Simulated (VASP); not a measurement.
# Rb2Te (Fm-3m): band edges, masses and strain, part 7 of 9

Wanted: where the band edges of Rb2Te lie, how heavy the carriers are and how strain moves the gap. The start is a computed cell from the Materials Project.

VASP 6.6.1, plane waves and PAW; the level of theory is named at each step.

So far, least gap on mesh and path (eV): step 3 (bands on a dense mesh, LDA) 1.66; step 5 (bands with spin-orbit coupling, LDA, spin-orbit coupling) 1.48; step 8 (bands on the mesh of the strain series, LDA) 1.66; step 10 (bands of the strained cell, strain hydrostatic -0.5 %, LDA) 1.68.

**12. Bands of the strained cell, strain hydrostatic 0.5 %**

Level of this step: LDA; plane waves and PAW (Rb_sv, Te) (VASP).

INCAR reads:

```
SYSTEM = Rb2Te
PREC = Accurate
ENCUT = 400
EDIFF = 1E-06
NELM = 100
ISMEAR = 0
SIGMA = 0.02
LREAL = .FALSE.
ALGO = Normal
GGA = CA
NBANDS = 25
LORBIT = 11
LWAVE = .FALSE.
LCHARG = .FALSE.
KPAR = 4
ISIF = 2
```

POSCAR reads:

```
Rb2Te
1.0
    0.0000000000      4.3025095200      4.3025095200
    4.3025095200      0.0000000000      4.3025095200
    4.3025095200      4.3025095200      0.0000000000
Rb Te
2 1
Direct
    0.2500000000      0.2500000000      0.2500000000
    0.7500000000      0.7500000000      0.7500000000
    0.0000000000      0.0000000000      0.0000000000
```

KPOINTS reads:

```
Automatic mesh
0
Gamma
6 6 6
0 0 0
```

KPOINTS_OPT reads:

```
Line mode
16
Line-mode
Reciprocal
  0.00000000   0.00000000   0.00000000 GAMMA
  0.50000000   0.00000000   0.50000000 X

  0.50000000   0.00000000   0.50000000 X
  0.50000000   0.25000000   0.75000000 W

  0.50000000   0.25000000   0.75000000 W
  0.37500000   0.37500000   0.75000000 K

  0.37500000   0.37500000   0.75000000 K
  0.00000000   0.00000000   0.00000000 GAMMA

  0.00000000   0.00000000   0.00000000 GAMMA
  0.50000000   0.50000000   0.50000000 L

  0.50000000   0.50000000   0.50000000 L
  0.62500000   0.25000000   0.62500000 U

  0.62500000   0.25000000   0.62500000 U
  0.50000000   0.25000000   0.75000000 W

  0.50000000   0.25000000   0.75000000 W
  0.50000000   0.50000000   0.50000000 L

  0.50000000   0.50000000   0.50000000 L
  0.37500000   0.37500000   0.75000000 K

  0.62500000   0.25000000   0.62500000 U
  0.50000000   0.00000000   0.50000000 X
```

PAW data sets: Rb_sv and Te (LDA family, release 64).

On the command line:

```console
$ mpirun -np 4 vasp_std
```

Output:

```text
[... set-up lines as in an earlier step ...]
 entering main loop
       N       E                     dE             d eps       ncg     rms          rms(c)
DAV:   1     0.108158407891E+03    0.10816E+03   -0.81617E+03   800   0.622E+02
DAV:   2     0.166357037126E+00   -0.10799E+03   -0.10495E+03   972   0.152E+02
DAV:   3    -0.951742001104E+01   -0.96838E+01   -0.96455E+01  1342   0.395E+01
DAV:   4    -0.974269809979E+01   -0.22528E+00   -0.22518E+00  1103   0.571E+00
[...]
DAV:  13    -0.889657932386E+01   -0.12735E-04   -0.19621E-05   956   0.179E-02    0.108E-02
DAV:  14    -0.889657530802E+01    0.40158E-05   -0.24907E-05   852   0.126E-02    0.605E-03
DAV:  15    -0.889657514024E+01    0.16778E-06   -0.28165E-06   845   0.536E-03
   1 F= -.88965751E+01 E0= -.88965751E+01  d E =-.105733E-26
 Start KPOINTS_OPT (optional k-point list driver)
k-point batch [1-16\160]
       N       E                     dE             ncg
DAV:   1    -0.235566079202E+04   -0.70177E+04      800
DAV:   2    -0.400751199297E+04   -0.16519E+04     1030
DAV:   3    -0.413410743073E+04   -0.12660E+03     1275
DAV:   4    -0.413786908578E+04   -0.37617E+01     1167
DAV:   5    -0.413796038166E+04   -0.91296E-01     1237
DAV:   6    -0.413796151397E+04   -0.11323E-02     1127
DAV:   7    -0.413796153726E+04   -0.23290E-04     1264
DAV:   8    -0.413796153769E+04   -0.42913E-06      847
[...]
k-point batch [145-160\160]
       N       E                     dE             ncg
DAV:   1    -0.228478303524E+04   -0.10518E+05      800
DAV:   2    -0.398978011387E+04   -0.17050E+04      995
DAV:   3    -0.413502926204E+04   -0.14525E+03     1333
DAV:   4    -0.413899595767E+04   -0.39667E+01     1192
DAV:   5    -0.413910593465E+04   -0.10998E+00     1230
DAV:   6    -0.413910708997E+04   -0.11553E-02     1200
DAV:   7    -0.413910711122E+04   -0.21247E-04     1239
DAV:   8    -0.413910711159E+04   -0.37443E-06     1008
```

It took 29 s on 4 MPI ranks of Intel Xeon 6975P-C (Granite Rapids), shared host; peak memory 0.94 GiB.

Parts of OUTCAR (step 12):

```text
  Total       -1.3567491     -1.3567491     -1.3567491     -0.0000000     -0.0000000      0.0000000
  in kB      -13.6462900    -13.6462900    -13.6462900     -0.0000000     -0.0000000      0.0000000
  external PRESSURE =     -13.6462900 kB  Pullay stress =       0.0000000 kB

 POSITION                                       TOTAL-FORCE (eV/Angst)
 -----------------------------------------------------------------------------------
      2.15125      2.15125      2.15125         0.000000      0.000000      0.000000
      6.45376      6.45376      6.45376        -0.000000     -0.000000     -0.000000
      0.00000      0.00000      0.00000         0.000000      0.000000     -0.000000
 -----------------------------------------------------------------------------------
    total drift:                                0.000000     -0.000000      0.000000

  FREE ENERGIE OF THE ION-ELECTRON SYSTEM (eV)
  ---------------------------------------------------
  free  energy   TOTEN  =        -8.8965751402 eV

  energy  without entropy=       -8.8965751402  energy(sigma->0) =       -8.89657514

[... 2 parts as in an earlier step ...]

[... 1 further part left out ...]
[key lines of the parts left out:]
E-fermi :  -0.2223
```

Electronic bands along the path, in eV, zero at the valence-band top; v1 is the highest filled band, c1 the lowest empty one:

| point | v4 | v3 | v2 | v1 | c1 | c2 | c3 | c4 |
| --- | --- | --- | --- | --- | --- | --- | --- | --- |
| Γ | -8.59 | -0.19 | -0.19 | -0.19 | 1.64 | 4.24 | 4.24 | 6.16 |
| 0.47 of the way | -8.47 | -0.57 | -0.10 | -0.10 | 2.78 | 3.86 | 4.56 | 4.90 |
| X | -8.36 | -0.78 | 0.00 | 0.00 | 2.84 | 3.75 | 5.17 | 5.35 |
| 0.53 of the way | -8.36 | -0.66 | -0.14 | -0.01 | 2.93 | 3.94 | 4.88 | 5.41 |
| W | -8.36 | -0.41 | -0.41 | -0.01 | 3.01 | 4.35 | 4.35 | 5.23 |
| 0.47 of the way | -8.36 | -0.53 | -0.28 | -0.01 | 3.02 | 4.11 | 4.64 | 5.24 |
| K | -8.36 | -0.58 | -0.22 | -0.02 | 3.02 | 3.99 | 4.92 | 5.25 |
| 0.47 of the way | -8.44 | -0.52 | -0.17 | -0.11 | 3.05 | 4.11 | 4.36 | 5.07 |
| Γ | -8.59 | -0.19 | -0.19 | -0.19 | 1.64 | 4.24 | 4.24 | 6.16 |
| 0.47 of the way | -8.50 | -0.47 | -0.14 | -0.14 | 2.50 | 4.32 | 4.32 | 5.19 |
| L | -8.40 | -0.61 | -0.07 | -0.07 | 3.51 | 3.92 | 4.53 | 4.53 |
| 0.47 of the way | -8.39 | -0.54 | -0.20 | -0.05 | 3.45 | 3.84 | 4.69 | 4.70 |
| U | -8.36 | -0.58 | -0.22 | -0.02 | 3.02 | 3.99 | 4.92 | 5.25 |
| 0.47 of the way | -8.36 | -0.54 | -0.27 | -0.01 | 3.02 | 4.09 | 4.69 | 5.24 |
| W | -8.36 | -0.41 | -0.41 | -0.01 | 3.01 | 4.35 | 4.35 | 5.23 |
| 0.47 of the way | -8.38 | -0.50 | -0.27 | -0.04 | 3.29 | 4.02 | 4.59 | 4.82 |
| L | -8.40 | -0.61 | -0.07 | -0.07 | 3.51 | 3.92 | 4.53 | 4.53 |
| 0.47 of the way | -8.39 | -0.54 | -0.20 | -0.05 | 3.45 | 3.84 | 4.69 | 4.70 |
| K | -8.36 | -0.58 | -0.22 | -0.02 | 3.02 | 3.99 | 4.92 | 5.25 |
| jump to U | -8.36 | -0.58 | -0.22 | -0.02 | 3.02 | 3.99 | 4.92 | 5.25 |
| 0.47 of the way | -8.36 | -0.72 | -0.07 | -0.01 | 2.89 | 3.84 | 5.16 | 5.20 |
| X | -8.36 | -0.78 | 0.00 | 0.00 | 2.84 | 3.75 | 5.17 | 5.35 |

Of the projections kept (Rb, Te), the largest for each band there; the rest of the weight can lie on other orbitals:

| point | v4 | v3 | v2 | v1 | c1 | c2 | c3 | c4 |
| --- | --- | --- | --- | --- | --- | --- | --- | --- |
| Γ | Te 1.00 | Te 0.93 | Te 0.93 | Te 0.93 | Te 0.52 | Rb 0.91 | Rb 0.91 | Rb 0.62 |
| X | Te 0.90 | Te 0.90 | Te 0.91 | Te 0.91 | Rb 0.90 | Rb 0.88 | Rb 1.00 | Te 0.71 |
| W | Te 0.90 | Te 0.90 | Te 0.90 | Te 0.91 | Rb 0.82 | Rb 0.63 | Rb 0.63 | Rb 0.84 |
| K | Te 0.90 | Te 0.90 | Te 0.89 | Te 0.91 | Rb 0.79 | Rb 0.71 | Te 0.56 | Rb 0.86 |
| Γ | Te 1.00 | Te 0.93 | Te 0.93 | Te 0.93 | Te 0.52 | Rb 0.91 | Rb 0.91 | Rb 0.62 |
| L | Te 0.91 | Te 0.87 | Te 0.92 | Te 0.92 | Rb 0.67 | Te 0.63 | Rb 0.88 | Rb 0.88 |

For the least gap on mesh and path, step 8 gave 1.66 eV; this run, with strain hydrostatic 0.5 %, gives 1.64 eV.

**13. Strained cell, atoms relaxed, strain along x -0.5 %**

INCAR: that of step 12 with these lines changed.

```diff
@@ -10,3 +10,3 @@
 GGA = CA
-NBANDS = 25
+NBANDS = 18
 LORBIT = 11
@@ -15,2 +15,5 @@
 KPAR = 4
+IBRION = 2
+NSW = 30
 ISIF = 2
+EDIFFG = -0.003
```

POSCAR reads:

```
Rb2Te
1.0
    0.0000000000      4.2811040000      4.2811040000
    4.2596984800      0.0000000000      4.2811040000
    4.2596984800      4.2811040000      0.0000000000
Rb Te
2 1
Direct
    0.2500000000      0.2500000000      0.2500000000
    0.7500000000      0.7500000000      0.7500000000
    0.0000000000      0.0000000000      0.0000000000
```

KPOINTS is that of step 12.

On the command line:

```console
$ mpirun -np 4 vasp_std
```

Output:

```text
[... set-up lines as in an earlier step ...]
 entering main loop
       N       E                     dE             d eps       ncg     rms          rms(c)
DAV:   1     0.123121541894E+03    0.12312E+03   -0.85384E+03  1080   0.859E+02
DAV:   2     0.164075451701E+01   -0.12148E+03   -0.11909E+03  1266   0.195E+02
DAV:   3    -0.954713310321E+01   -0.11188E+02   -0.11165E+02  1864   0.553E+01
DAV:   4    -0.975864456242E+01   -0.21151E+00   -0.21141E+00  1510   0.771E+00
[...]
DAV:  13    -0.892140394612E+01   -0.26266E-04   -0.43665E-05  1152   0.290E-02    0.113E-02
DAV:  14    -0.892140223419E+01    0.17119E-05   -0.89329E-06  1250   0.114E-02    0.654E-03
DAV:  15    -0.892140247216E+01   -0.23797E-06   -0.63730E-07   930   0.419E-03
   1 F= -.89214025E+01 E0= -.89214025E+01  d E =-.892140E+01
[...]
reached required accuracy - stopping structural energy minimisation
```

Elapsed: 7.8 s, on 4 MPI ranks; peak memory 0.84 GiB; 29 s of CPU time.

OUTCAR, selected parts (step 13):

```text
  Total       -1.1151616     -1.1795036     -1.1795036      0.0000000      0.0000000     -0.0000000
  in kB      -11.4426861    -12.1029002    -12.1029002      0.0000000      0.0000000     -0.0000000
  external PRESSURE =     -11.8828288 kB  Pullay stress =       0.0000000 kB

 POSITION                                       TOTAL-FORCE (eV/Angst)
 -----------------------------------------------------------------------------------
      2.12985      2.14055      2.14055         0.000000     -0.000000     -0.000000
      6.38955      6.42166      6.42166        -0.000000      0.000000      0.000000
      0.00000      0.00000      0.00000        -0.000000      0.000000      0.000000
 -----------------------------------------------------------------------------------
    total drift:                                0.000000     -0.000000      0.000000

  FREE ENERGIE OF THE ION-ELECTRON SYSTEM (eV)
  ---------------------------------------------------
  free  energy   TOTEN  =        -8.9214024722 eV

  energy  without entropy=       -8.9214024722  energy(sigma->0) =       -8.92140247

[... 1 part as in an earlier step ...]

[... 3 further parts left out ...]
[key lines of the parts left out:]
E-fermi :  -0.1335
```

The run keeps the 16 symmetry operations of its start, so it cannot find a distortion of lower symmetry.

The forces vanish from the start, and no atom moves.

**14. Bands of the strained cell, strain along x -0.5 %**

INCAR: that of step 13 with these lines changed.

```diff
@@ -10,3 +10,3 @@
 GGA = CA
-NBANDS = 18
+NBANDS = 25
 LORBIT = 11
@@ -15,5 +15,2 @@
 KPAR = 4
-IBRION = 2
-NSW = 30
 ISIF = 2
-EDIFFG = -0.003
```

POSCAR is that of step 13.

KPOINTS is that of step 13.

KPOINTS_OPT reads:

```
Line mode
16
Line-mode
Reciprocal
  0.00000000   0.00000000   0.00000000 GAMMA
  0.50000000   0.00000000   0.50000000 X

  0.50000000   0.00000000   0.50000000 X
  0.75251888   0.25251888   0.50000000 Y

  0.75251888   0.25251888   0.50000000 Y
  0.75251888   0.37625944   0.37625944 S

  0.75251888   0.37625944   0.37625944 S
  0.00000000   0.00000000   0.00000000 GAMMA

  0.00000000   0.00000000   0.00000000 GAMMA
  0.00000000  -0.50000000  -0.50000000 Z

  0.00000000  -0.50000000  -0.50000000 Z
  0.24748112  -0.37625944  -0.37625944 S1

  0.24748112  -0.37625944  -0.37625944 S1
  0.50000000   0.00000000   0.00000000 N

  0.50000000   0.00000000   0.00000000 N
  0.50000000  -0.25000000   0.25000000 P

  0.50000000  -0.25000000   0.25000000 P
  0.24748112  -0.50000000  -0.25251888 Y1

  0.24748112  -0.50000000  -0.25251888 Y1
  0.00000000  -0.50000000  -0.50000000 Z

  0.50000000   0.00000000   0.50000000 X
  0.50000000  -0.25000000   0.25000000 P
```

On the command line:

```console
$ mpirun -np 4 vasp_std
```

Output:

```text
[... set-up lines as in an earlier step ...]
 entering main loop
       N       E                     dE             d eps       ncg     rms          rms(c)
DAV:   1     0.106981459179E+03    0.10698E+03   -0.80876E+03  1500   0.620E+02
DAV:   2     0.274700124080E-01   -0.10695E+03   -0.10342E+03  1817   0.151E+02
DAV:   3    -0.953307116322E+01   -0.95605E+01   -0.95221E+01  2479   0.390E+01
DAV:   4    -0.975931685322E+01   -0.22625E+00   -0.22612E+00  2119   0.577E+00
[...]
DAV:  13    -0.892140699727E+01   -0.95202E-05   -0.22364E-05  1811   0.190E-02    0.127E-02
DAV:  14    -0.892140270329E+01    0.42940E-05   -0.27378E-05  1708   0.136E-02    0.816E-03
DAV:  15    -0.892140246410E+01    0.23919E-06   -0.30748E-06  1579   0.538E-03
   1 F= -.89214025E+01 E0= -.89214025E+01  d E =-.415980E-13
 Start KPOINTS_OPT (optional k-point list driver)
k-point batch [1-30\176]
       N       E                     dE             ncg
DAV:   1    -0.428665004705E+04   -0.15858E+05     1500
DAV:   2    -0.743937316270E+04   -0.31527E+04     1921
DAV:   3    -0.769006648095E+04   -0.25069E+03     2442
DAV:   4    -0.769630199645E+04   -0.62355E+01     2160
DAV:   5    -0.769651692817E+04   -0.21493E+00     2336
DAV:   6    -0.769651931562E+04   -0.23875E-02     2102
DAV:   7    -0.769651936642E+04   -0.50802E-04     2312
DAV:   8    -0.769651936721E+04   -0.78746E-06     1756
[...]
k-point batch [151-176\176]
       N       E                     dE             ncg
DAV:   1    -0.144251221241E+04   -0.16994E+05     1300
DAV:   2    -0.425865862316E+04   -0.28161E+04     1569
DAV:   3    -0.450648333816E+04   -0.24782E+03     2194
DAV:   4    -0.451324051267E+04   -0.67572E+01     1880
DAV:   5    -0.451345419214E+04   -0.21368E+00     2015
DAV:   6    -0.451345611913E+04   -0.19270E-02     1856
DAV:   7    -0.451345615600E+04   -0.36868E-04     1984
DAV:   8    -0.451345615656E+04   -0.55889E-06     1504
```

Wall time 36 s (4 MPI ranks); peak memory 1.1 GiB.

From OUTCAR (step 14):

```text
  Total       -1.1134973     -1.1778401     -1.1778401      0.0000000      0.0000000     -0.0000000
  in kB      -11.4256087    -12.0858305    -12.0858305      0.0000000      0.0000000     -0.0000000
  external PRESSURE =     -11.8657565 kB  Pullay stress =       0.0000000 kB

 POSITION                                       TOTAL-FORCE (eV/Angst)
 -----------------------------------------------------------------------------------
      2.12985      2.14055      2.14055        -0.000000     -0.000000     -0.000000
      6.38955      6.42166      6.42166         0.000000     -0.000000      0.000000
      0.00000      0.00000      0.00000         0.000000      0.000000     -0.000000
 -----------------------------------------------------------------------------------
    total drift:                                0.000000     -0.000000      0.000000

  FREE ENERGIE OF THE ION-ELECTRON SYSTEM (eV)
  ---------------------------------------------------
  free  energy   TOTEN  =        -8.9214024641 eV

  energy  without entropy=       -8.9214024641  energy(sigma->0) =       -8.92140246

[... 1 part as in an earlier step ...]

[... 2 further parts left out ...]
[key lines of the parts left out:]
E-fermi :  -0.2004
```

The run ends at a pressure of -1.19 GPa.

**15. Strained cell, atoms relaxed, strain along x 0.5 %**

INCAR: that of step 14 with these lines changed.

```diff
@@ -10,3 +10,3 @@
 GGA = CA
-NBANDS = 25
+NBANDS = 18
 LORBIT = 11
@@ -15,2 +15,5 @@
 KPAR = 4
+IBRION = 2
+NSW = 30
 ISIF = 2
+EDIFFG = -0.003
```

POSCAR reads:

```
Rb2Te
1.0
    0.0000000000      4.2811040000      4.2811040000
    4.3025095200      0.0000000000      4.2811040000
    4.3025095200      4.2811040000      0.0000000000
Rb Te
2 1
Direct
    0.2500000000      0.2500000000      0.2500000000
    0.7500000000      0.7500000000      0.7500000000
    0.0000000000      0.0000000000      0.0000000000
```

KPOINTS is that of step 14.

On the command line:

```console
$ mpirun -np 4 vasp_std
```

Output:

```text
[... set-up lines as in an earlier step ...]
 entering main loop
       N       E                     dE             d eps       ncg     rms          rms(c)
DAV:   1     0.118019793890E+03    0.11802E+03   -0.85008E+03  1080   0.858E+02
DAV:   2     0.144009322870E+01   -0.11658E+03   -0.11445E+03  1268   0.190E+02
DAV:   3    -0.950879085733E+01   -0.10949E+02   -0.10927E+02  1790   0.544E+01
DAV:   4    -0.974922883370E+01   -0.24044E+00   -0.24033E+00  1518   0.815E+00
[...]
DAV:  13    -0.890942119182E+01   -0.26778E-04   -0.43696E-05  1160   0.292E-02    0.117E-02
DAV:  14    -0.890941958706E+01    0.16048E-05   -0.82448E-06  1278   0.111E-02    0.673E-03
DAV:  15    -0.890941983191E+01   -0.24485E-06   -0.61945E-07   946   0.414E-03
   1 F= -.89094198E+01 E0= -.89094198E+01  d E =-.890942E+01
[...]
reached required accuracy - stopping structural energy minimisation
```

Elapsed: 7.4 s, on 4 MPI ranks; peak memory 0.86 GiB.

Parts of OUTCAR (step 15):

```text
  Total       -1.3032147     -1.2378856     -1.2378856      0.0000000      0.0000000     -0.0000000
  in kB      -13.2392436    -12.5755711    -12.5755711      0.0000000      0.0000000     -0.0000000
  external PRESSURE =     -12.7967953 kB  Pullay stress =       0.0000000 kB

 POSITION                                       TOTAL-FORCE (eV/Angst)
 -----------------------------------------------------------------------------------
      2.15125      2.14055      2.14055        -0.000000     -0.000000     -0.000000
      6.45376      6.42166      6.42166         0.000000      0.000000      0.000000
      0.00000      0.00000      0.00000         0.000000      0.000000     -0.000000
 -----------------------------------------------------------------------------------
    total drift:                                0.000000     -0.000000      0.000000

  FREE ENERGIE OF THE ION-ELECTRON SYSTEM (eV)
  ---------------------------------------------------
  free  energy   TOTEN  =        -8.9094198319 eV

  energy  without entropy=       -8.9094198319  energy(sigma->0) =       -8.90941983

[... 2 parts as in an earlier step ...]

[... 2 further parts left out ...]
[key lines of the parts left out:]
E-fermi :  -0.1958
```

The forces vanish from the start, and no atom moves.

(Continued in part 8 of 9.)

[Lines on the potential files, build, host, timing and source positions are cut from VASP's logs without a mark.]

[Logs are printed without paths, hosts, clocks, repeated set-up lines and the standing remarks that a program may print on its own settings, such as how far it seeks lower states.]

[Hosts, paths, dates, database ids (printed as entryN), source tags and the programs' standing remarks are cut or masked in the printed files.]

[In band tables of VASP the shares of atoms and orbitals are scaled to a sum of 1 inside the atoms' spheres.]

[Gaps and slopes under strain along one axis are those of the sampled path and mesh points; where strain splits equal valleys, another of them can be the edge.]
